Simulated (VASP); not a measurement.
# AlN (F-43m) in VASP: further runs

Runs on AlN. Level: PBE. Tasks: rpa energy.

All numbers are computed with VASP 6.6.1; they aren't measurements. Logs are shortened: lines on timing, memory, paths and dates and some standing lists are left out, and cuts for length are marked.

**1. The crystal as given**

The structure is cubic, space group F-43m (No. 216). The conventional cell has a = 4.368 Å, b = 4.368 Å, c = 4.368 Å, α = 90.00°, β = 90.00°, γ = 90.00°. Around Al (site symmetry -43m) lie 4 N at 1.89 Å. Around N (site symmetry -43m) lie 4 Al at 1.89 Å.

Measurements of this composition are mostly on another form, of space group No. 186.

**2. Rpa energy, PBE**

File POSCAR:

```
AlN
1.0
    0.0000000000      2.1839935596      2.1839935596
    2.1839935596      0.0000000000      2.1839935596
    2.1839935596      2.1839935596      0.0000000000
Al N
1 1
Direct
    0.0000000000      0.0000000000      0.0000000000
    0.2500000000      0.2500000000      0.2500000000
```

File INCAR.step1:

```
ISMEAR = 0
SIGMA = 0.05
EDIFF = 1E-8
PREC = Accurate
LASPH = True
LREAL = False
LCHARG = False
ENCUT = 450
GGA = PE
LWAVE = True
ALGO = Normal
```

File INCAR.step2:

```
ISMEAR = 0
SIGMA = 0.05
EDIFF = 1E-8
PREC = Accurate
LASPH = True
LREAL = False
LCHARG = False
ENCUT = 450
GGA = PE
ALGO = Eigenval
NELM = 1
LWAVE = False
PRECFOCK = Fast
LHFCALC = True
AEXX = 1.0
ALDAC = 0.0
AGGAC = 0.0
HFRCUT = -1
```

File INCAR.step3:

```
ISMEAR = 0
SIGMA = 0.05
EDIFF = 1E-8
PREC = Accurate
LASPH = True
LREAL = False
LCHARG = False
ENCUT = 450
GGA = PE
ALGO = Exact
NELM = 1
NBANDS = 459
LWAVE = True
LOPTICS = True
```

File INCAR.step4:

```
ISMEAR = 0
SIGMA = 0.05
EDIFF = 1E-8
PREC = Accurate
LASPH = True
LREAL = False
LCHARG = False
ENCUT = 450
GGA = PE
ALGO = ACFDT
NOMEGA = 12
NBANDS = 460
LWAVE = False
PRECFOCK = Fast
ENCUTGW = 300
ENCUTGWSOFT = 300
```

File KPOINTS:

```
k-points
0
Gamma
  3 3 3
```

Potentials or basis: VASP PAW PBE potentials, release 64 (Al_GW, N_GW).

Command:

```
> cat potpaw_PBE.64/Al_GW/POTCAR potpaw_PBE.64/N_GW/POTCAR > POTCAR
> cp INCAR.step1 INCAR
> mpirun -np 4 vasp_std > vasp.out
> cp INCAR.step2 INCAR
> mpirun -np 4 vasp_std > vasp.out
> cp INCAR.step3 INCAR
> mpirun -np 4 vasp_std > vasp.out
> cp INCAR.step4 INCAR
> mpirun -np 4 vasp_std > vasp.out
```

OUTCAR:

```text
ISMEAR = 0
   EDIFF = 1E-8
   PREC = Accurate
   LASPH = True
   LREAL = False
   ENCUT = 450
   GGA = PE

   NOMEGA = 12
   PRECFOCK = Fast

   ENCUTGW = 300
   ENCUTGWSOFT = 300

 ion  position               nearest neighbor table
   1  0.000  0.000  0.000-   2 1.89   2 1.89   2 1.89   2 1.89
   2  0.250  0.250  0.250-   1 1.89   1 1.89   1 1.89   1 1.89

  LATTYP: Found a face centered cubic cell.
 ALAT       =     4.3679871192

  Lattice vectors:

 A1 = (   0.0000000000,   2.1839935596,   2.1839935596)
 A2 = (   2.1839935596,   0.0000000000,   2.1839935596)
 A3 = (   2.1839935596,   2.1839935596,   0.0000000000)

Analysis of symmetry for initial positions (statically):
=====================================================================
 Subroutine PRICEL returns:
 Original cell was already a primitive cell.

 Routine SETGRP: Setting up the symmetry group for a
 face centered cubic supercell.

 Subroutine GETGRP returns: Found 24 space group operations
 (whereof 24 operations were pure point group operations)
 out of a pool of 48 trial point group operations.

The static configuration has the point symmetry T_d .

Analysis of symmetry for dynamics (positions and initial velocities):
=====================================================================
 Subroutine PRICEL returns:
 Original cell was already a primitive cell.

 Routine SETGRP: Setting up the symmetry group for a
 face centered cubic supercell.

 Subroutine GETGRP returns: Found 24 space group operations
 (whereof 24 operations were pure point group operations)
 out of a pool of 48 trial point group operations.

The dynamic configuration has the point symmetry T_d .

 Subroutine INISYM returns: Found 24 space group operations
 (whereof 24 operations are pure point group operations),
 and found     1 'primitive' translations

----------------------------------------------------------------------------------------

                                     Primitive cell

  volume of cell :      20.8345

  direct lattice vectors                    reciprocal lattice vectors
     0.000000000  2.183993560  2.183993560    -0.228938404  0.228938404  0.228938404
     2.183993560  0.000000000  2.183993560     0.228938404 -0.228938404  0.228938404
     2.183993560  2.183993560  0.000000000     0.228938404  0.228938404 -0.228938404

  length of vectors
     3.088633312  3.088633312  3.088633312     0.396532948  0.396532948  0.396532948

  position of ions in fractional coordinates (direct lattice)
     0.000000000  0.000000000  0.000000000
     0.250000000  0.250000000  0.250000000

  ion indices of the primitive-cell ions
   primitive index   ion index
                 1           1
                 2           2

----------------------------------------------------------------------------------------

 KPOINTS: k-points

Automatic generation of k-mesh.
 Grid dimensions read from file:
 generate k-points for:    3    3    3

 Generating k-lattice:

  Cartesian coordinates                     Fractional coordinates (reciprocal lattice)
    -0.076312801  0.076312801  0.076312801     0.333333333  0.000000000  0.000000000
     0.076312801 -0.076312801  0.076312801     0.000000000  0.333333333  0.000000000
     0.076312801  0.076312801 -0.076312801     0.000000000  0.000000000  0.333333333

  Length of vectors
     0.132177649  0.132177649  0.132177649

  Shift w.r.t. Gamma in fractional coordinates (k-lattice)
     0.000000000  0.000000000  0.000000000

 Subroutine IBZKPT returns following result:
 ===========================================

 Found      4 irreducible k-points:

 Following reciprocal coordinates:
            Coordinates               Weight
  0.000000  0.000000  0.000000      1.000000
  0.333333  0.000000  0.000000      8.000000
  0.333333  0.333333  0.000000      6.000000
 -0.333333  0.333333  0.000000     12.000000
   k-points           NKPTS =      4   k-points in BZ     NKDIM =     27   number of bands    NBANDS=    460
   number of dos      NEDOS =    301   number of ions     NIONS =      2
   total plane-waves  NPLWV =  13824
   dimension x,y,z NGX =    24 NGY =   24 NGZ =   24
   dimension x,y,z NGXF=    48 NGYF=   48 NGZF=   48
   ions per type =               1   1
   NGX,Y,Z   is equivalent  to a cutoff of  12.92, 12.92, 12.92 a.u.
   NGXF,Y,Z  is equivalent  to a cutoff of  25.84, 25.84, 25.84 a.u.
 SYSTEM =  unknown system
   PREC   = accura    normal or accurate (medium, high low for compatibility)
   ISTART =      1    job   : 0-new  1-cont  2-samecut
   ICHARG =      0    charge: 1-file 2-atom 10-const
   ISPIN  =      1    spin polarized calculation?
   LNONCOLLINEAR =      F non collinear calculations
   LSORBIT =      F    spin-orbit coupling
   LASPH  =      T    aspherical Exc in radial PAW
   ENCUT  =  450.0 eV  33.07 Ry    5.75 a.u.   5.34  5.34  5.34*2*pi/ulx,y,z
   NELM   =     60;   NELMIN=  2; NELMDL=  0     # of ELM steps
   EDIFF  = 0.1E-07   stopping-criterion for ELM
   LREAL  =      F    real-space projection
   EDIFFG = 0.1E-06   stopping-criterion for IOM
   NSW    =      0    number of steps for IOM
   IBRION =     -1    ionic relax: 0-MD 1-quasi-New 2-CG
   NFREE  =      0    steps in history (QN), initial steepest desc. (CG)
   ISIF   =      0    stress and relaxation
   ISYM   =      3    0-nonsym 1-usesym 2-fastsym
   POTIM  = 0.5000    time-step for ionic-motion
   TEBEG  =    0.0;   TEEND  =   0.0 temperature during run

   SCALEE = 1.0000    scale energy and forces
   PSTRESS=    0.0 pullay stress
   NELECT =       8.0000    total number of electrons
   NUPDOWN=      -1.0000    fix difference up-down
   EMIN   =  10.00;   EMAX   =-10.00  energy-range for DOS
   EFERMI =   0.00;   METHOD = LEGACY
   ISMEAR =     0;   SIGMA  =   0.05  broadening in eV -4-tet -1-fermi 0-gaus
   EFERMI_NEDOS =   21; number of points for ismear=-14 and -15
   IALGO  =     38    algorithm
   IMIX   =      4    mixing-type and parameters
     AMIX     =   0.40;   BMIX     =  1.00
     AMIX_MAG =   1.60;   BMIX_MAG =  1.00
  volume/ion in A,a.u.               =      10.42        70.30
  Fermi-wavevector in a.u.,A,eV,Ry     =   1.189899  2.248583 19.263943  1.415860
  Thomas-Fermi vector in A             =   2.325996
   LORBIT       =      0    0 simple, 1 ext, 2 COOP (PROOUT), +10 PAW based schemes
   GGA     = PE    functional components
   LHFCALC =     T    Hartree Fock is set to
   PRECFOCK=fast      Normal, Fast or Accurate (Low or Medium for compatibility)
   ENCUT4O =  -1.0   cutoff for four orbital integrals eV
   NKREDX  =     1    reduce k-point grid by
   NKREDY  =     1    reduce k-point grid by
   NKREDZ  =     1    reduce k-point grid by
   AEXX    =    1.0000 exact exchange contribution
   HFSCREEN=    0.0000 screening length (either q_TF or 0.3 A-1)
   HFSCREENC=   0.0000 screening length for correlation (either q_TF or 0.3 A-1)
   ENCUTFOCK=  -1.0 apply spherical cutoff to Coloumb kernel
   IVDW    =     0    specifies the selected vdW correction
   LEPSILON=     F    determine dielectric tensor
   LRPA    =     F    only Hartree local field effects (RPA)

   CSHIFT  =0.1000    complex shift for real part using Kramers Kronig

   OMEGAMAX=  -1.0    maximum frequency

   LFXC                =     F    include DFT xc kernel in TD-HF and W

   LADDER              =     F    particle hole ladder diagrams for BSE/TD-HF and W (Nano-quanta)
   LRPAFORCE           =     F    calculate RPA forces

   LHARTREE            =     T    include Hartree terms (bubbles-RPA) in BSE/TD-HF

   IBSE                =     2    BSE modus: 0 exact, 1 time-evolution (store matrix), 10 time-evolution (implicit)

   KPOINT              =    -1   0   0   0    k-point index at which BSE equation is solved (and G at which response is eval.)

   LTRIPLET            =     F    triplet instead of singlet excitation (BSE only)

   ENCUTGW             = 300.0    cutoff for response function in eV
   ENCUTGWSOFT         = 300.0    soft cutoff for Coulomb kernel in GW response function in eV
   ENCUTLF             =  -1.0    cutoff for local field effects

   SCISSOR             =   0.0    scissor correction

   NOMEGA              =    12    number of frequencies

   NBANDSO             =    -1    number of bands for electron-hole treatment (occupied)

   NBANDSV             =    -1    number of bands for electron-hole treatment (virtual)
   NELMGW              =     1    number of iterations in solving QP/BSE equation
   NELMHF              =     1    number of iterations in the inner HF iteration

   ANTIRES             =     0    antiresonant part (0) no TDA (1) w=0 exact (2) accurate

   OMEGAMAX            = -30.0    maximum frequency

   CSHIFT              =  -0.1    complex shift used in evaluation of response functions

   LSPECTRAL           =     F    use spectral functions
   NKREDLFX            =     1    NKREDLFY  =   1   NKREDLFZ  =   1
 non-spin polarized calculation
 Gauss-broadening in eV      SIGMA  =   0.05
  energy-cutoff  :      450.00
  volume of cell :       20.83
 maximum number of plane-waves:       459
 NGX is ok and might be reduce to    24
  NGX = 14; NGY = 14; NGZ = 14
   NGX = 11   NGY = 11   NGZ = 11

   NOMEGA  =    12    number of frequencies

   OMEGAMAX=  18.20   maximum frequency

   CSHIFT  =  0.000   complex shift used in evaluation of response functions
 maximum number of plane-waves:       259

 HEAD OF MICROSCOPIC DIELECTRIC TENSOR (INDEPENDENT PARTICLE)
 -------------------------------------
 w=     0.000     0.890
         6.4908    0.0000      0.0000    0.0000      0.0000    0.0000
         0.0000    0.0000      6.4908    0.0000      0.0000    0.0000
         0.0000    0.0000      0.0000    0.0000      6.4908    0.0000

      cutoff energy     smooth cutoff   RPA   correlation   Hartree contr. to MP2
---------------------------------------------------------------------------------
            300.000           300.000      -12.2252656980      -19.1414038773
            285.714           285.714      -12.1855811196      -19.0991129600
            272.109           272.109      -12.1397692648      -19.0498794202
            259.151           259.151      -12.0653931061      -18.9694488510
            246.811           246.811      -12.0271378295      -18.9277656466
            235.058           235.058      -11.9713436501      -18.8666616361
            223.865           223.865      -11.8952712271      -18.7824361827
            213.204           213.204      -11.8154126266      -18.6930944532
  linear regression
  converged value                          -12.8373864867      -19.8119954374
```

Wall time 25 s (4 MPI ranks of Intel Xeon Platinum 8488C (Sapphire Rapids), shared host); peak memory 0.14 GiB.

Results:

- RPA correlation energy: -6.419 eV/atom
- RPA total energy per cell: -38.438 eV
- RPA correlation energy per cell: -12.837 eV

Caveat: the k mesh is coarse (spacing up to 0.83 Å⁻¹), so the values aren't converged.

**3. Rpa energy, PBE**

POSCAR is that of step 2.

INCAR.step1 is that of step 2.

INCAR.step2 is that of step 2.

INCAR.step3 is that of step 2.

Changes to INCAR.step4 since step 2:

```diff
@@ -14,3 +14,2 @@
 PRECFOCK = Fast
-ENCUTGW = 300
-ENCUTGWSOFT = 300
+ENCUTGW = 225
```

KPOINTS is that of step 2.

Potentials or basis: VASP PAW PBE potentials, release 64 (Al_GW, N_GW).

Command:

```
> cat potpaw_PBE.64/Al_GW/POTCAR potpaw_PBE.64/N_GW/POTCAR > POTCAR
> cp INCAR.step1 INCAR
> mpirun -np 4 vasp_std > vasp.out
> cp INCAR.step2 INCAR
> mpirun -np 4 vasp_std > vasp.out
> cp INCAR.step3 INCAR
> mpirun -np 4 vasp_std > vasp.out
> cp INCAR.step4 INCAR
> mpirun -np 4 vasp_std > vasp.out
```

OUTCAR:

```text
ISMEAR = 0
   EDIFF = 1E-8
   PREC = Accurate
   LASPH = True
   LREAL = False
   ENCUT = 450
   GGA = PE

   NOMEGA = 12
   PRECFOCK = Fast

   ENCUTGW = 225

 ion  position               nearest neighbor table
   1  0.000  0.000  0.000-   2 1.89   2 1.89   2 1.89   2 1.89
   2  0.250  0.250  0.250-   1 1.89   1 1.89   1 1.89   1 1.89

  LATTYP: Found a face centered cubic cell.
 ALAT       =     4.3679871192

  Lattice vectors:

 A1 = (   0.0000000000,   2.1839935596,   2.1839935596)
 A2 = (   2.1839935596,   0.0000000000,   2.1839935596)
 A3 = (   2.1839935596,   2.1839935596,   0.0000000000)

Analysis of symmetry for initial positions (statically):
=====================================================================
 Subroutine PRICEL returns:
 Original cell was already a primitive cell.

 Routine SETGRP: Setting up the symmetry group for a
 face centered cubic supercell.

 Subroutine GETGRP returns: Found 24 space group operations
 (whereof 24 operations were pure point group operations)
 out of a pool of 48 trial point group operations.

The static configuration has the point symmetry T_d .

Analysis of symmetry for dynamics (positions and initial velocities):
=====================================================================
 Subroutine PRICEL returns:
 Original cell was already a primitive cell.

 Routine SETGRP: Setting up the symmetry group for a
 face centered cubic supercell.

 Subroutine GETGRP returns: Found 24 space group operations
 (whereof 24 operations were pure point group operations)
 out of a pool of 48 trial point group operations.

The dynamic configuration has the point symmetry T_d .

 Subroutine INISYM returns: Found 24 space group operations
 (whereof 24 operations are pure point group operations),
 and found     1 'primitive' translations

[... 94 lines left out ...]
     AMIX     =   0.40;   BMIX     =  1.00
     AMIX_MAG =   1.60;   BMIX_MAG =  1.00
  volume/ion in A,a.u.               =      10.42        70.30
  Fermi-wavevector in a.u.,A,eV,Ry     =   1.189899  2.248583 19.263943  1.415860
  Thomas-Fermi vector in A             =   2.325996
   LORBIT       =      0    0 simple, 1 ext, 2 COOP (PROOUT), +10 PAW based schemes
   GGA     = PE    functional components
   LHFCALC =     T    Hartree Fock is set to
   PRECFOCK=fast      Normal, Fast or Accurate (Low or Medium for compatibility)
   ENCUT4O =  -1.0   cutoff for four orbital integrals eV
   NKREDX  =     1    reduce k-point grid by
   NKREDY  =     1    reduce k-point grid by
   NKREDZ  =     1    reduce k-point grid by
   AEXX    =    1.0000 exact exchange contribution
   HFSCREEN=    0.0000 screening length (either q_TF or 0.3 A-1)
   HFSCREENC=   0.0000 screening length for correlation (either q_TF or 0.3 A-1)
   ENCUTFOCK=  -1.0 apply spherical cutoff to Coloumb kernel
   IVDW    =     0    specifies the selected vdW correction
   LEPSILON=     F    determine dielectric tensor
   LRPA    =     F    only Hartree local field effects (RPA)

   CSHIFT  =0.1000    complex shift for real part using Kramers Kronig

   OMEGAMAX=  -1.0    maximum frequency

   LFXC                =     F    include DFT xc kernel in TD-HF and W

   LADDER              =     F    particle hole ladder diagrams for BSE/TD-HF and W (Nano-quanta)
   LRPAFORCE           =     F    calculate RPA forces

   LHARTREE            =     T    include Hartree terms (bubbles-RPA) in BSE/TD-HF

   IBSE                =     2    BSE modus: 0 exact, 1 time-evolution (store matrix), 10 time-evolution (implicit)

   KPOINT              =    -1   0   0   0    k-point index at which BSE equation is solved (and G at which response is eval.)

   LTRIPLET            =     F    triplet instead of singlet excitation (BSE only)

   ENCUTGW             = 225.0    cutoff for response function in eV
   ENCUTGWSOFT         = 180.0    soft cutoff for Coulomb kernel in GW response function in eV
   ENCUTLF             =  -1.0    cutoff for local field effects

   SCISSOR             =   0.0    scissor correction

   NOMEGA              =    12    number of frequencies

   NBANDSO             =    -1    number of bands for electron-hole treatment (occupied)

   NBANDSV             =    -1    number of bands for electron-hole treatment (virtual)
   NELMGW              =     1    number of iterations in solving QP/BSE equation
   NELMHF              =     1    number of iterations in the inner HF iteration

   ANTIRES             =     0    antiresonant part (0) no TDA (1) w=0 exact (2) accurate

   OMEGAMAX            = -30.0    maximum frequency

   CSHIFT              =  -0.1    complex shift used in evaluation of response functions

   LSPECTRAL           =     F    use spectral functions
   NKREDLFX            =     1    NKREDLFY  =   1   NKREDLFZ  =   1
 non-spin polarized calculation
 Gauss-broadening in eV      SIGMA  =   0.05
  energy-cutoff  :      450.00
  volume of cell :       20.83
 maximum number of plane-waves:       459
 NGX is ok and might be reduce to    24
  NGX = 14; NGY = 14; NGZ = 14
   NGX = 11   NGY = 11   NGZ = 11

   NOMEGA  =    12    number of frequencies

   OMEGAMAX=  18.20   maximum frequency

   CSHIFT  =  0.000   complex shift used in evaluation of response functions
 maximum number of plane-waves:       169

 HEAD OF MICROSCOPIC DIELECTRIC TENSOR (INDEPENDENT PARTICLE)
 -------------------------------------
 w=     0.000     0.890
         6.4908    0.0000      0.0000    0.0000      0.0000    0.0000
         0.0000    0.0000      6.4908    0.0000      0.0000    0.0000
         0.0000    0.0000      0.0000    0.0000      6.4908    0.0000

      cutoff energy     smooth cutoff   RPA   correlation   Hartree contr. to MP2
---------------------------------------------------------------------------------
            225.000           180.000      -11.7246126487      -18.5907337930
            214.286           171.429      -11.6399027082      -18.4936416213
            204.082           163.265      -11.5439701623      -18.3821965646
            194.363           155.491      -11.4477970791      -18.2688821166
            185.108           148.086      -11.3490031844      -18.1506133141
            176.293           141.035      -11.2387692052      -18.0167789914
            167.899           134.319      -11.1171898575      -17.8667859340
            159.903           127.923      -10.9912245354      -17.7086327060
  linear regression
  converged value                          -12.8141657903      -19.9073827891
```

OUTCAR.step1:

```text
ISMEAR = 0
   EDIFF = 1E-8
   PREC = Accurate
   LASPH = True
   LREAL = False
[... 249 lines left out ...]
      0.00000      0.00000      0.00000         0.000000     -0.000000      0.000000
      1.09200      1.09200      1.09200        -0.000000      0.000000     -0.000000
 -----------------------------------------------------------------------------------
    total drift:                               -0.000000     -0.000000     -0.000000

  FREE ENERGIE OF THE ION-ELECTRON SYSTEM (eV)
  ---------------------------------------------------
  free  energy   TOTEN  =       -14.6567673442 eV

  energy  without entropy=      -14.6567673442  energy(sigma->0) =      -14.65676734
```

Run time: 20 s. Hardware: 4 MPI ranks of Intel Xeon Platinum 8488C (Sapphire Rapids), shared host; peak memory 0.14 GiB.

Results:

```yaml
RPA_correlation_energy: -6.407 eV/atom
RPA_total_energy_per_cell: -38.415 eV
RPA_correlation_energy_per_cell: -12.814 eV
```

Caveat: the k mesh is coarse (spacing up to 0.83 Å⁻¹), so the values aren't converged.

(Part 1 of 2 ends here.)
